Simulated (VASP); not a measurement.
Crystal: Re3Pt.

```
Pt Re
1.0
     2.78813    0.00000    0.00000
    -1.39406    2.41459    0.00000
     0.00000    0.00000    9.00389
Pt Re
1 3
Direct
  0.00000 0.00000 0.00000
  0.66667 0.33333 0.74590
  0.66667 0.33333 0.25410
  0.00000 0.00000 0.50000
```

The cell comes from a database or a generator and needn't be the stable form of this composition.

```yaml
Program: VASP 6.6.1
Task: single point
Functional: PBE
Potentials_or_basis: VASP PAW PBE potentials, release 64 (Pt, Re)
Cutoff: 520 eV
k_mesh: 11 × 11 × 3
Occupations: fermi-dirac, width 0.05 eV
Spin: no spin polarisation
```

On this cell: pressure -3.5 GPa; largest force 0.013 eV/Å; band gap on the k mesh none (metal or under the smearing width).

The same run follows on a disturbed copy (atoms moved at random, drawn with an rms of 0.05 Å):

```
CELL_PARAMETERS angstrom
2.78813 0.00000 0.00000
-1.39406 2.41459 0.00000
0.00000 0.00000 9.00389
ATOMIC_POSITIONS crystal
Pt 0.99505 0.00766 0.00553
Re 0.65334 0.32433 0.74613
Re 0.67068 0.33332 0.25966
Re 0.00609 0.99239 0.50072
```

Problem. What changes?

Solution. The energy (extrapolated to zero smearing) moves by +6.4 meV/atom; pressure -2.7 GPa; largest force 0.478 eV/Å; band gap on the k mesh none (metal or under the smearing width).

Forces in eV/Å, atoms in the order of the input:
```
Pt   0.066 -0.122 -0.275
Re   0.132  0.108  0.447
Re  -0.066 -0.009 -0.464
Re  -0.132  0.023  0.292
```

Stress tensor (GPa, compression positive):
```
-2.68  0.03  0.14
 0.03 -2.61  0.32
 0.14  0.32 -2.85
```

Time and hardware: of two timed runs behind this (PBE single point; inputs of 4 atoms), the shorter needed 48 s of wall time and the longer 5 min, on one MPI rank of AMD EPYC 9R45 (Zen 5). Launch command: `mpirun -np 1 vasp_std > vasp.out`. The hosts were shared, so the times are rough.
